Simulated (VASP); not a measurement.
# Gap of HfO2, level by level, part 3 of 6

How does the gap of HfO2 depend on the functional? The start is a cell from a database of measured crystal structures.

VASP 6.6.1, plane waves and PAW; the level of theory is named at each step.

Still holding for the runs below: Spin-orbit coupling is off here; with elements this heavy it splits and shifts levels by tenths of an eV or more.

So far, least gap on mesh and path (eV): step 2 (bands, level LDA, k 3×3×3) 3.93; step 3 (bands, level PBEsol, k 3×3×3) 4.01; step 4 (bands, level PBE, k 3×3×3) 4.11.

### 5. Bands with r2SCAN, k 3×3×3

This step: r2SCAN; plane waves and PAW (Hf_pv, O) (VASP 6.6.1).

r2SCAN adds the kinetic-energy density, costs more than a GGA and is run with LASPH.

File INCAR:

```
SYSTEM = HfO2
PREC = Accurate
ENCUT = 520
EDIFF = 1E-06
NELM = 100
ISMEAR = 0
SIGMA = 0.02
LREAL = .FALSE.
ALGO = Normal
METAGGA = R2SCAN
LASPH = .TRUE.
NBANDS = 72
LORBIT = 11
LWAVE = .FALSE.
LCHARG = .FALSE.
KPAR = 2
NCORE = 4
```

File POSCAR:

```
HfO2
1.0
    5.1180000000      0.0000000000      0.0000000000
    0.0000000000      5.1857000000      0.0000000000
   -0.8586630598      0.0000000000      5.2138671406
Hf O
4 8
Direct
    0.2755000000      0.0397000000      0.2080000000
    0.7245000000      0.5397000000      0.2920000000
    0.7245000000      0.9603000000      0.7920000000
    0.2755000000      0.4603000000      0.7080000000
    0.4487000000      0.7581000000      0.4801000000
    0.5513000000      0.2581000000      0.0199000000
    0.5513000000      0.2419000000      0.5199000000
    0.4487000000      0.7419000000      0.9801000000
    0.0742000000      0.3316000000      0.3467000000
    0.9258000000      0.8316000000      0.1533000000
    0.9258000000      0.6684000000      0.6533000000
    0.0742000000      0.1684000000      0.8467000000
```

File KPOINTS:

```
Automatic mesh
0
Gamma
3 3 3
0 0 0
```

File KPOINTS_OPT:

```
Line mode
12
Line-mode
Reciprocal
  0.00000000   0.00000000   0.00000000 GAMMA
  0.00000000   0.00000000   0.50000000 Y

  0.00000000   0.00000000   0.50000000 Y
 -0.43273102   0.00000000   0.57260065 H

 -0.43273102   0.00000000   0.57260065 H
 -0.50000000   0.00000000   0.50000000 C

 -0.50000000   0.00000000   0.50000000 C
 -0.50000000   0.50000000   0.50000000 E

 -0.50000000   0.50000000   0.50000000 E
 -0.56726898   0.50000000   0.42739935 M1

 -0.56726898   0.50000000   0.42739935 M1
 -0.50000000   0.50000000   0.00000000 A

 -0.50000000   0.50000000   0.00000000 A
 -0.50000000   0.00000000   0.00000000 X

 -0.50000000   0.00000000   0.00000000 X
 -0.56726898   0.00000000   0.42739935 H1

 -0.43273102   0.50000000   0.57260065 M
  0.00000000   0.50000000   0.50000000 D

  0.00000000   0.50000000   0.50000000 D
  0.00000000   0.50000000   0.00000000 Z

  0.00000000   0.00000000   0.50000000 Y
  0.00000000   0.50000000   0.50000000 D
```

Potentials, in the order of the species: Hf_pv and O (PBE family, release 64).

On the command line:

```console
$ mpirun -np 8 vasp_std
```

Output:

```text
[banner, memory and clock lines left out]
running    8 mpi-ranks, on    1 nodes
[...]
[... a notice as in an earlier step ...]

 LDA part: xc-table for (None), standard interpolation
 POSCAR, INCAR and KPOINTS ok, starting setup
[...]
entering main loop
       N       E                     dE             d eps       ncg     rms          rms(c)
DAV:   1     0.362225412571E+03    0.36223E+03   -0.49314E+04  1440   0.126E+03
DAV:   2    -0.286867820273E+03   -0.64909E+03   -0.61762E+03  1680   0.354E+02
DAV:   3    -0.322121734651E+03   -0.35254E+02   -0.34996E+02  1728   0.723E+01
DAV:   4    -0.322481606558E+03   -0.35987E+00   -0.35959E+00  1696   0.769E+00
[...]
DAV:  14    -0.275173023134E+03    0.13816E-04   -0.72131E-05  1648   0.350E-02    0.145E-02
DAV:  15    -0.275173024381E+03   -0.12467E-05   -0.70479E-06  1600   0.125E-02    0.683E-03
DAV:  16    -0.275173025279E+03   -0.89778E-06   -0.78857E-07  1000   0.495E-03
   1 F= -.27517303E+03 E0= -.27517303E+03  d E =-.287944E-41
 Start KPOINTS_OPT (optional k-point list driver)
k-point batch [1-10\132]
       N       E                     dE             ncg
DAV:   1    -0.247327824515E+04   -0.86019E+04     1440
DAV:   2    -0.854996329632E+04   -0.60767E+04     1680
DAV:   3    -0.890357535843E+04   -0.35361E+03     1744
DAV:   4    -0.890821434426E+04   -0.46390E+01     1744
DAV:   5    -0.890831094207E+04   -0.96598E-01     1840
DAV:   6    -0.890831326522E+04   -0.23231E-02     1728
DAV:   7    -0.890831331841E+04   -0.53194E-04     1832
DAV:   8    -0.890831331962E+04   -0.12142E-05     1320
DAV:   9    -0.890831331970E+04   -0.74180E-07     1104
[...]
k-point batch [131-132\132]
       N       E                     dE             ncg
DAV:   1     0.149048926421E+05   -0.47072E+04      288
DAV:   2     0.136710944237E+05   -0.12338E+04      336
DAV:   3     0.136028578659E+05   -0.68237E+02      344
DAV:   4     0.136019932965E+05   -0.86457E+00      352
DAV:   5     0.136019742289E+05   -0.19068E-01      368
DAV:   6     0.136019738399E+05   -0.38897E-03      352
DAV:   7     0.136019738284E+05   -0.11544E-04      352
DAV:   8     0.136019738281E+05   -0.29060E-06      304
```

The job ended after 5.5 min (8 MPI ranks of Intel Xeon Platinum 8259CL at 2.50GHz (Skylake/Cascade Lake), shared host; peak memory 1.7 GiB).

Parts of OUTCAR (step 5):

```text
  Total       -2.6611503     -3.3929984     -1.9720527      0.0000000      0.0000000      0.1124811
  in kB      -30.8114655    -39.2849860    -22.8329210      0.0000000      0.0000000      1.3023341
  external PRESSURE =     -30.9764575 kB  Pullay stress =       0.0000000 kB

 POSITION                                       TOTAL-FORCE (eV/Angst)
 -----------------------------------------------------------------------------------
      1.23141      0.20587      1.08448         0.072273      0.029590     -0.016684
      3.45726      2.79872      1.52245        -0.072273      0.029590      0.016684
      3.02793      4.97983      4.12938        -0.072273     -0.029590      0.016684
      0.80208      2.38698      3.69142         0.072273     -0.029590     -0.016684
      1.88420      3.93128      2.50318        -0.065933     -0.034418     -0.103993
      2.80447      1.33843      0.10376         0.065933     -0.034418      0.103993
      2.37513      1.25442      2.71069         0.065933      0.034418      0.103993
      1.45487      3.84727      5.11011        -0.065933      0.034418     -0.103993
      0.08206      1.71958      1.80765        -0.388570      0.182788     -0.071941
      4.60661      4.31243      0.79929         0.388570      0.182788      0.071941
      4.17728      3.46612      3.40622         0.388570     -0.182788      0.071941
     -0.34727      0.87327      4.41458        -0.388570     -0.182788     -0.071941
 -----------------------------------------------------------------------------------
    total drift:                                0.000000     -0.000000      0.000000

  FREE ENERGIE OF THE ION-ELECTRON SYSTEM (eV)
  ---------------------------------------------------
  free  energy   TOTEN  =      -275.1730252789 eV

  energy  without entropy=     -275.1730252789  energy(sigma->0) =     -275.17302528

[... 2 parts as in an earlier step ...]

[... 1 further part left out ...]
[key lines of the parts left out:]
E-fermi :   2.8809
```

At this level the cell is under a tension of 3.1 GPa, so at these settings it is away from equilibrium.

The electronic bands at the labelled points (eV, zero at the valence-band top; v1 is the highest filled band, c1 the lowest empty one):

```tsv
point	v4	v3	v2	v1	c1	c2	c3	c4
Γ	-0.56	-0.55	-0.19	0.00	5.04	5.63	5.78	6.02
0.55 of the way	-0.76	-0.64	-0.40	-0.26	5.13	5.46	5.63	6.03
Y	-0.86	-0.86	-0.50	-0.50	5.28	5.28	5.75	5.75
0.45 of the way	-0.96	-0.81	-0.52	-0.39	5.03	5.28	5.69	5.88
H	-1.10	-0.76	-0.67	-0.36	4.83	5.04	5.96	6.10
0.45 of the way	-1.07	-0.86	-0.60	-0.42	4.87	4.99	6.01	6.10
C	-1.00	-1.00	-0.51	-0.51	4.93	4.93	6.07	6.07
0.45 of the way	-0.88	-0.88	-0.62	-0.62	4.95	4.95	5.96	5.96
E	-1.06	-1.06	-0.76	-0.76	5.09	5.09	5.81	5.81
0.45 of the way	-1.06	-1.06	-0.76	-0.76	5.10	5.10	5.81	5.81
M1	-1.05	-1.05	-0.73	-0.73	5.11	5.11	5.84	5.84
0.45 of the way	-1.07	-1.07	-0.70	-0.70	5.23	5.23	5.81	5.81
A	-0.92	-0.92	-0.60	-0.60	5.32	5.32	5.79	5.79
0.45 of the way	-0.97	-0.68	-0.65	-0.38	4.97	5.28	5.78	6.01
X	-0.72	-0.58	-0.51	-0.09	4.62	5.67	5.76	5.81
0.45 of the way	-0.88	-0.87	-0.54	-0.06	4.67	5.42	5.77	6.00
H1	-1.10	-0.76	-0.67	-0.36	4.83	5.04	5.96	6.10
jump to M	-1.05	-1.05	-0.73	-0.73	5.11	5.11	5.84	5.84
0.45 of the way	-0.98	-0.98	-0.66	-0.66	5.20	5.20	5.91	5.91
D	-0.93	-0.93	-0.65	-0.65	5.48	5.48	5.63	5.63
0.45 of the way	-0.82	-0.82	-0.56	-0.56	5.55	5.55	5.79	5.79
Z	-0.81	-0.81	-0.45	-0.45	5.61	5.61	6.10	6.10
jump to Y	-0.86	-0.86	-0.50	-0.50	5.28	5.28	5.75	5.75
0.45 of the way	-0.82	-0.82	-0.60	-0.60	5.33	5.33	5.82	5.82
D	-0.93	-0.93	-0.65	-0.65	5.48	5.48	5.63	5.63
```

Of the projections kept (Hf, O), the largest for each band there; the rest of the weight can lie on other orbitals:

```tsv
point	v4	v3	v2	v1	c1	c2	c3	c4
Γ	O 0.92	O 0.89	O 0.92	O 1.00	Hf 0.95	Hf 0.98	Hf 0.86	Hf 0.91
Y	O 0.84	O 0.84	O 0.93	O 0.93	Hf 0.86	Hf 0.86	Hf 0.95	Hf 0.95
H	O 0.85	O 0.94	O 0.87	O 0.93	Hf 0.89	Hf 0.89	Hf 0.86	Hf 0.86
C	O 0.88	O 0.88	O 0.92	O 0.92	Hf 0.89	Hf 0.89	Hf 0.84	Hf 0.84
E	O 0.84	O 0.84	O 0.86	O 0.86	Hf 0.87	Hf 0.87	Hf 0.92	Hf 0.92
M1	O 0.84	O 0.84	O 0.87	O 0.87	Hf 0.87	Hf 0.87	Hf 0.92	Hf 0.92
```

The gap is 4.62 eV, indirect, from Γ to X. Against LDA that is +0.69 eV; this run took 2.4 times the core time.

### 6. Bands with TB-mBJ, k 3×3×3

This step: TB-mBJ; plane waves and PAW (Hf_pv, O) (VASP 6.6.1).

TB-mBJ is a local potential fitted to gaps: it costs far less than a hybrid but gives no energy.

INCAR: that of step 5 with these lines changed.

```diff
@@ -4,3 +4,3 @@
 EDIFF = 1E-06
-NELM = 100
+NELM = 150
 ISMEAR = 0
@@ -9,3 +9,3 @@
 ALGO = Normal
-METAGGA = R2SCAN
+METAGGA = MBJ
 LASPH = .TRUE.
```

POSCAR is that of step 5.

KPOINTS is that of step 5.

KPOINTS_OPT is that of step 5.

On the command line:

```console
$ mpirun -np 8 vasp_std
```

Output:

```text
[... set-up lines as in an earlier step ...]
 entering main loop
       N       E                     dE             d eps       ncg     rms          rms(c)
DAV:   1     0.372607155473E+04    0.37261E+04   -0.47783E+04  1440   0.122E+03
DAV:   2     0.309920142999E+04   -0.62687E+03   -0.59644E+03  1680   0.342E+02
DAV:   3     0.306458856372E+04   -0.34613E+02   -0.34344E+02  1736   0.708E+01
DAV:   4     0.306422290546E+04   -0.36566E+00   -0.36530E+00  1704   0.765E+00
[...]
DAV: 101     0.309097483239E+04   -0.12574E-04   -0.68665E-12   720   0.120E-05    0.668E-06
DAV: 102     0.309097483696E+04    0.45762E-05   -0.71607E-12   720   0.911E-06    0.715E-06
DAV: 103     0.309097483663E+04   -0.32827E-06   -0.37071E-12   720   0.614E-06
   1 F= 0.30909748E+04 E0= 0.30909748E+04  d E =-.163014E-58
 Start KPOINTS_OPT (optional k-point list driver)
k-point batch [1-10\132]
       N       E                     dE             ncg
DAV:   1    -0.904697389656E+03   -0.70333E+04     1440
DAV:   2    -0.700613827642E+04   -0.61014E+04     1688
DAV:   3    -0.734565276786E+04   -0.33951E+03     1704
DAV:   4    -0.735005406038E+04   -0.44013E+01     1712
DAV:   5    -0.735011763839E+04   -0.63578E-01     1672
DAV:   6    -0.735011893391E+04   -0.12955E-02     1776
DAV:   7    -0.735011896546E+04   -0.31549E-04     1680
DAV:   8    -0.735011896626E+04   -0.80137E-06     1360
[...]
k-point batch [131-132\132]
       N       E                     dE             ncg
DAV:   1     0.152182035473E+05   -0.43939E+04      288
DAV:   2     0.139816227990E+05   -0.12366E+04      336
DAV:   3     0.139155089013E+05   -0.66114E+02      352
DAV:   4     0.139146496351E+05   -0.85927E+00      344
DAV:   5     0.139146362173E+05   -0.13418E-01      328
DAV:   6     0.139146359695E+05   -0.24784E-03      336
DAV:   7     0.139146359633E+05   -0.61618E-05      320
DAV:   8     0.139146359631E+05   -0.15847E-06      280
```

Run time: 4.4 min. Hardware: 8 MPI ranks; peak memory 1.6 GiB; 28 min of CPU time.

Parts of OUTCAR (step 6):

```text
  Total      -93.4412686    -95.8160399    -93.8343964      0.0000000      0.0000000     -1.7859303
  in kB    -1081.8864412  -1109.3821385  -1086.4381728      0.0000000      0.0000000    -20.6779484
  external PRESSURE =   -1092.5689175 kB  Pullay stress =       0.0000000 kB

 POSITION                                       TOTAL-FORCE (eV/Angst)
 -----------------------------------------------------------------------------------
      1.23141      0.20587      1.08448        -0.056809      0.102401     -0.458779
      3.45726      2.79872      1.52245         0.056809      0.102401      0.458779
      3.02793      4.97983      4.12938         0.056809     -0.102401      0.458779
      0.80208      2.38698      3.69142        -0.056809     -0.102401     -0.458779
      1.88420      3.93128      2.50318        -0.389629     -0.129477      0.133894
      2.80447      1.33843      0.10376         0.389629     -0.129477     -0.133894
      2.37513      1.25442      2.71069         0.389629      0.129477     -0.133894
      1.45487      3.84727      5.11011        -0.389629      0.129477      0.133894
      0.08206      1.71958      1.80765        -0.437085      0.254041     -0.297308
      4.60661      4.31243      0.79929         0.437085      0.254041      0.297308
      4.17728      3.46612      3.40622         0.437085     -0.254041      0.297308
     -0.34727      0.87327      4.41458        -0.437085     -0.254041     -0.297308
 -----------------------------------------------------------------------------------
    total drift:                                0.000000     -0.000000      0.000000

  FREE ENERGIE OF THE ION-ELECTRON SYSTEM (eV)
  ---------------------------------------------------
  free  energy   TOTEN  =      3090.9748366342 eV

  energy  without entropy=     3090.9748366342  energy(sigma->0) =     3090.97483663

[... 2 parts as in an earlier step ...]

[... 1 further part left out ...]
[key lines of the parts left out:]
E-fermi :   4.1848
```

This functional is a potential without an energy, so its energies, forces and stress mean nothing and are not read.

The electronic bands at the labelled points (eV, zero at the valence-band top; v1 is the highest filled band, c1 the lowest empty one):

```tsv
point	v4	v3	v2	v1	c1	c2	c3	c4
Γ	-0.60	-0.57	-0.26	0.00	6.28	6.64	6.88	7.09
0.55 of the way	-0.74	-0.63	-0.43	-0.24	6.33	6.56	6.63	7.04
Y	-0.89	-0.89	-0.46	-0.46	6.41	6.41	6.77	6.77
0.45 of the way	-0.95	-0.76	-0.46	-0.41	6.17	6.38	6.74	6.88
H	-1.07	-0.71	-0.63	-0.33	5.97	6.17	6.96	7.02
0.45 of the way	-1.04	-0.82	-0.55	-0.39	6.01	6.12	6.99	7.02
C	-0.95	-0.95	-0.46	-0.46	6.06	6.06	7.01	7.01
0.45 of the way	-0.87	-0.87	-0.57	-0.57	6.10	6.10	6.98	6.98
E	-1.02	-1.02	-0.72	-0.72	6.26	6.26	6.88	6.88
0.45 of the way	-1.02	-1.02	-0.72	-0.72	6.26	6.26	6.89	6.89
M1	-1.02	-1.02	-0.70	-0.70	6.27	6.27	6.91	6.91
0.45 of the way	-1.05	-1.05	-0.65	-0.65	6.32	6.32	6.90	6.90
A	-0.95	-0.95	-0.56	-0.56	6.35	6.35	6.86	6.86
0.45 of the way	-0.91	-0.69	-0.60	-0.32	6.04	6.32	6.84	7.05
X	-0.76	-0.55	-0.49	-0.07	5.74	6.72	6.75	6.81
0.45 of the way	-0.86	-0.84	-0.53	-0.06	5.79	6.50	6.80	6.99
H1	-1.07	-0.71	-0.63	-0.33	5.97	6.17	6.96	7.02
jump to M	-1.02	-1.02	-0.70	-0.70	6.27	6.27	6.91	6.91
0.45 of the way	-0.95	-0.95	-0.64	-0.64	6.33	6.33	7.01	7.01
D	-0.83	-0.83	-0.67	-0.67	6.55	6.55	6.80	6.80
0.45 of the way	-0.80	-0.80	-0.56	-0.56	6.59	6.59	6.92	6.92
Z	-0.76	-0.76	-0.47	-0.47	6.63	6.63	7.10	7.10
jump to Y	-0.89	-0.89	-0.46	-0.46	6.41	6.41	6.77	6.77
0.45 of the way	-0.80	-0.80	-0.56	-0.56	6.46	6.46	6.86	6.86
D	-0.83	-0.83	-0.67	-0.67	6.55	6.55	6.80	6.80
```

Of the projections kept (Hf, O), the largest for each band there; the rest of the weight can lie on other orbitals:

```tsv
point	v4	v3	v2	v1	c1	c2	c3	c4
Γ	O 0.90	O 0.94	O 0.92	O 1.00	Hf 0.97	Hf 0.98	Hf 0.89	Hf 0.91
Y	O 0.87	O 0.87	O 0.94	O 0.94	Hf 0.90	Hf 0.90	Hf 0.96	Hf 0.96
H	O 0.86	O 0.92	O 0.91	O 0.95	Hf 0.92	Hf 0.92	Hf 0.90	Hf 0.89
C	O 0.89	O 0.89	O 0.93	O 0.93	Hf 0.92	Hf 0.92	Hf 0.88	Hf 0.88
E	O 0.86	O 0.86	O 0.88	O 0.88	Hf 0.90	Hf 0.90	Hf 0.94	Hf 0.94
M1	O 0.86	O 0.86	O 0.89	O 0.89	Hf 0.90	Hf 0.90	Hf 0.94	Hf 0.94
```

The gap is 5.74 eV, indirect, from Γ to X. Against LDA that is +1.80 eV; this run took 1.9 times the core time.

(Continued in part 4 of 6.)

[Lines on the potential files, build, host, timing and source positions are cut from VASP's logs without a mark.]

[Logs are printed without paths, hosts, clocks, repeated set-up lines and the standing remarks that a program may print on its own settings, such as how far it seeks lower states.]

[Hosts, paths, dates, database ids (printed as entryN), source tags and the programs' standing remarks are cut or masked in the printed files.]

[A measured line is paired with the nearest computed mode of its activity, which favours agreement.]

[In band tables of VASP the shares of atoms and orbitals are scaled to a sum of 1 inside the atoms' spheres.]
